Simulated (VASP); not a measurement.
# Cu3Sn: the relaxed cell at several levels, part 4 of 4

How close do the usual functionals, with and without dispersion, come to the cell of Cu3Sn? The start is a cell from a database of measured crystal structures.

VASP 6.6.1, plane waves and PAW; the level of theory is named at each step.

Still holding for the runs below: The k-mesh is coarse for a metal.

So far. Step 6 (Relaxation with optB86b-vdW): It ends at 14.24 Å³/atom, +1.3 % from the start, with -0.04 GPa left. The conventional cell has a = 4.301, b = 5.506 and c = 4.810 Å. Step 7 (Relaxation with SCAN): It ends at 13.82 Å³/atom, -1.7 % from the start, with 0.01 GPa left. The conventional cell has a = 4.264, b = 5.490 and c = 4.723 Å.

## (8) Relaxation with PBEsol + D3(BJ)

This step: PBEsol with D3(BJ); plane waves and PAW (Cu, Sn_d) (VASP 6.6.1).

A dispersion term adds the long-range attraction that semilocal functionals lack. D3 with Becke-Johnson damping keeps a finite attraction at short range.

INCAR reads:

```
SYSTEM = Cu3Sn
PREC = Accurate
ENCUT = 520
EDIFF = 1E-06
NELM = 100
ISMEAR = -1
SIGMA = 0.05
LREAL = .FALSE.
ALGO = Normal
GGA = PS
IVDW = 12
NBANDS = 58
LASPH = .TRUE.
LORBIT = 11
LWAVE = .FALSE.
LCHARG = .FALSE.
KPAR = 8
IBRION = 2
NSW = 60
ISIF = 3
EDIFFG = -0.01
```

POSCAR reads:

```
Cu3Sn
1.0
    4.3200000000      0.0000000000      0.0000000000
    0.0000000000      5.4900000000      0.0000000000
    0.0000000000      0.0000000000      4.7400000000
Cu Sn
6 2
Direct
    0.5000000000      0.0000000000      0.3330000000
    0.0000000000      0.5000000000      0.6670000000
    0.0000000000      0.2500000000      0.1670000000
    0.0000000000      0.7500000000      0.1670000000
    0.5000000000      0.7500000000      0.8330000000
    0.5000000000      0.2500000000      0.8330000000
    0.0000000000      0.0000000000      0.6670000000
    0.5000000000      0.5000000000      0.3330000000
```

KPOINTS reads:

```
Automatic mesh
0
Gamma
6 5 6
0 0 0
```

The projector-augmented-wave data sets are Cu and Sn_d (PBE family, release 64).

The run is started by

```bash
$ mpirun -np 8 vasp_std
```

The program printed:

```text
[... set-up lines as in an earlier step ...]
 entering main loop
       N       E                     dE             d eps       ncg     rms          rms(c)
[... 18 cycles as in an earlier step ...]
   1 F= -.38520971E+02 E0= -.38513639E+02  d E =-.385210E+02
[... from here on, the cycles between the ionic steps are left out ...]
   2 F= -.38648457E+02 E0= -.38641181E+02  d E =-.127486E+00
   3 F= -.38720119E+02 E0= -.38712803E+02  d E =-.199147E+00
   4 F= -.38750579E+02 E0= -.38743172E+02  d E =-.304599E-01
   5 F= -.38760400E+02 E0= -.38752885E+02  d E =-.402813E-01
   6 F= -.38773140E+02 E0= -.38765508E+02  d E =-.127404E-01
   7 F= -.38777817E+02 E0= -.38770347E+02  d E =-.174170E-01
   8 F= -.38780434E+02 E0= -.38772849E+02  d E =-.200343E-01
   9 F= -.38787427E+02 E0= -.38780189E+02  d E =-.699223E-02
  10 F= -.38788401E+02 E0= -.38781321E+02  d E =-.796657E-02
  11 F= -.38788467E+02 E0= -.38781456E+02  d E =-.803231E-02
  12 F= -.38788467E+02 E0= -.38781439E+02  d E =-.803243E-02
  13 F= -.38789693E+02 E0= -.38782971E+02  d E =-.122675E-02
  14 F= -.38790808E+02 E0= -.38784718E+02  d E =-.234079E-02
  15 F= -.38790842E+02 E0= -.38784702E+02  d E =-.237523E-02
  16 F= -.38790842E+02 E0= -.38784717E+02  d E =-.237509E-02
  17 F= -.38790906E+02 E0= -.38784791E+02  d E =-.638673E-04
  18 F= -.38790942E+02 E0= -.38784834E+02  d E =-.996988E-04
  19 F= -.38790993E+02 E0= -.38784891E+02  d E =-.511641E-04
  20 F= -.38791051E+02 E0= -.38784964E+02  d E =-.109324E-03
[...]
reached required accuracy - stopping structural energy minimisation
```

Elapsed: 4.6 min, on 8 MPI ranks of Intel Xeon 6975P-C (Granite Rapids), shared host; peak memory 3.4 GiB.

Parts of OUTCAR (step 8):

```text
 Edisp (eV)   -4.34346

 Edisp (eV)   -4.34660

  Total       0.02501     0.00561     0.02785     0.00000     0.00000     0.00000
  in kB       0.37881     0.08500     0.42181     0.00000     0.00000     0.00000
  external pressure =        0.30 kB  Pullay stress =        0.00 kB

 POSITION                                       TOTAL-FORCE (eV/Angst)
 -----------------------------------------------------------------------------------
      2.10964      0.00000      1.42033         0.000000      0.000000      0.001737
      0.00000      2.68621      3.24658         0.000000      0.000000     -0.001737
      0.00000      1.33537      0.73634         0.000000     -0.001492     -0.001055
      0.00000      4.03706      0.73634         0.000000      0.001492     -0.001055
      2.10964      4.02158      3.93057         0.000000     -0.001492      0.001055
      2.10964      1.35084      3.93057        -0.000000      0.001492      0.001055
      0.00000      0.00000      3.07853         0.000000      0.000000     -0.004705
      2.10964      2.68621      1.58838         0.000000      0.000000      0.004705
 -----------------------------------------------------------------------------------
    total drift:                                0.000000     -0.000000      0.000000

  FREE ENERGIE OF THE ION-ELECTRON SYSTEM (eV)
  ---------------------------------------------------
  free  energy   TOTEN  =       -38.7910508553 eV

  energy  without entropy=      -38.7788779179  energy(sigma->0) =      -38.78496439

[... 2 parts as in an earlier step ...]

[... 2 further parts left out ...]
[key lines of the parts left out:]
E-fermi :  10.0195
```

Dispersion corrections of this kind ignore metallic screening and tend to overbind metals.

It ends at 13.22 Å³/atom, -5.9 % from the start, with 0.03 GPa left. The conventional cell has a = 4.219, b = 5.372 and c = 4.667 Å. Against plain PBEsol, the dispersion term moves a by -1.2 %, b by -1.6 % and c by -1.8 %.

## (9) The cells as a table

This step: relaxed cells at several levels; plane waves and PAW (VASP 6.6.1).

This step runs nothing: it gathers the runs above.

Lengths are those of the conventional cell; cost is the wall time of each run, as given at its step, times its ranks, without the set-up around it. Results by level, by row:

```
          level  volume (Å³/atom)  change from the start (%)  a (Å)  b (Å)  c (Å)  cost (core minutes)
            LDA             13.39                       -4.7  4.215  5.398  4.709                 37.5
         PBEsol             13.84                       -1.5   4.27  5.459  4.751                 30.8
         r2SCAN             14.06                          0   4.29  5.494  4.772                 94.1
 r2SCAN + rVV10             13.88                       -1.2  4.277  5.467   4.75                  169
    optB86b-vdW             14.24                        1.3  4.301  5.506   4.81                  121
           SCAN             13.82                       -1.7  4.264   5.49  4.723                  171
PBEsol + D3(BJ)             13.22                       -5.9  4.219  5.372  4.667                 36.5
```

## (10) Summary of results

```
volume, LDA             : 13.39 Å³/atom
volume, PBEsol          : 13.84 Å³/atom
volume, r2SCAN          : 14.06 Å³/atom
volume, r2SCAN + rVV10  : 13.88 Å³/atom
volume, optB86b-vdW     : 14.24 Å³/atom
volume, SCAN            : 13.82 Å³/atom
volume, PBEsol + D3(BJ) : 13.22 Å³/atom
```

**Reading.** For Cu3Sn the levels give volumes between 13.22 Å³/atom (PBEsol + D3(BJ)) and 14.24 Å³/atom (optB86b-vdW), a spread of 7.7 %, while the cost of the finished runs spans a factor of 5.6. Against the volume of the start, a cell from experiment, r2SCAN comes nearest (under 0.05 %) and PBEsol + D3(BJ) lies farthest (-5.9 %); thermal expansion is in that cell alone. Within 2 % of it: PBEsol, r2SCAN, r2SCAN + rVV10, optB86b-vdW and SCAN. The costs hold the number of ionic steps as well as the price of the functional. Against the listed lengths the levels give a from -2.4 % to -0.4 %, b from -2.1 % to +0.3 % and c from -1.5 % to +1.5 %. Adding rVV10 to r2SCAN changes the volume by -1.2 % (a by -0.3 %, b by -0.5 % and c by -0.5 %). Adding D3(BJ) to PBEsol changes the volume by -4.5 % (a by -1.2 %, b by -1.6 % and c by -1.8 %). Pairwise corrections of the D and TS kind ignore the screening in a metal, so they may overbind here. Within 0.02 Å all end in space group Pmmn; the runs can't lower the symmetry of the start. The k-sampling is coarse for a metal, so the Fermi level, pressures and the shape of the cell carry errors. Each is a single relaxation on the plane waves of the start cell, so larger changes of volume carry a basis-set error that was not tested here. Zero-point and thermal expansion are not included.

[Lines on the potential files, build, host, timing and source positions are cut from VASP's logs without a mark.]

[Logs are printed without paths, hosts, clocks, repeated set-up lines and the standing remarks that a program may print on its own settings, such as how far it seeks lower states.]

[Hosts, paths, dates, database ids (printed as entryN), source tags and the programs' standing remarks are cut or masked in the printed files.]

[A measured line is paired with the nearest computed mode of its activity, which favours agreement.]

[In band tables of VASP the shares of atoms and orbitals are scaled to a sum of 1 inside the atoms' spheres.]
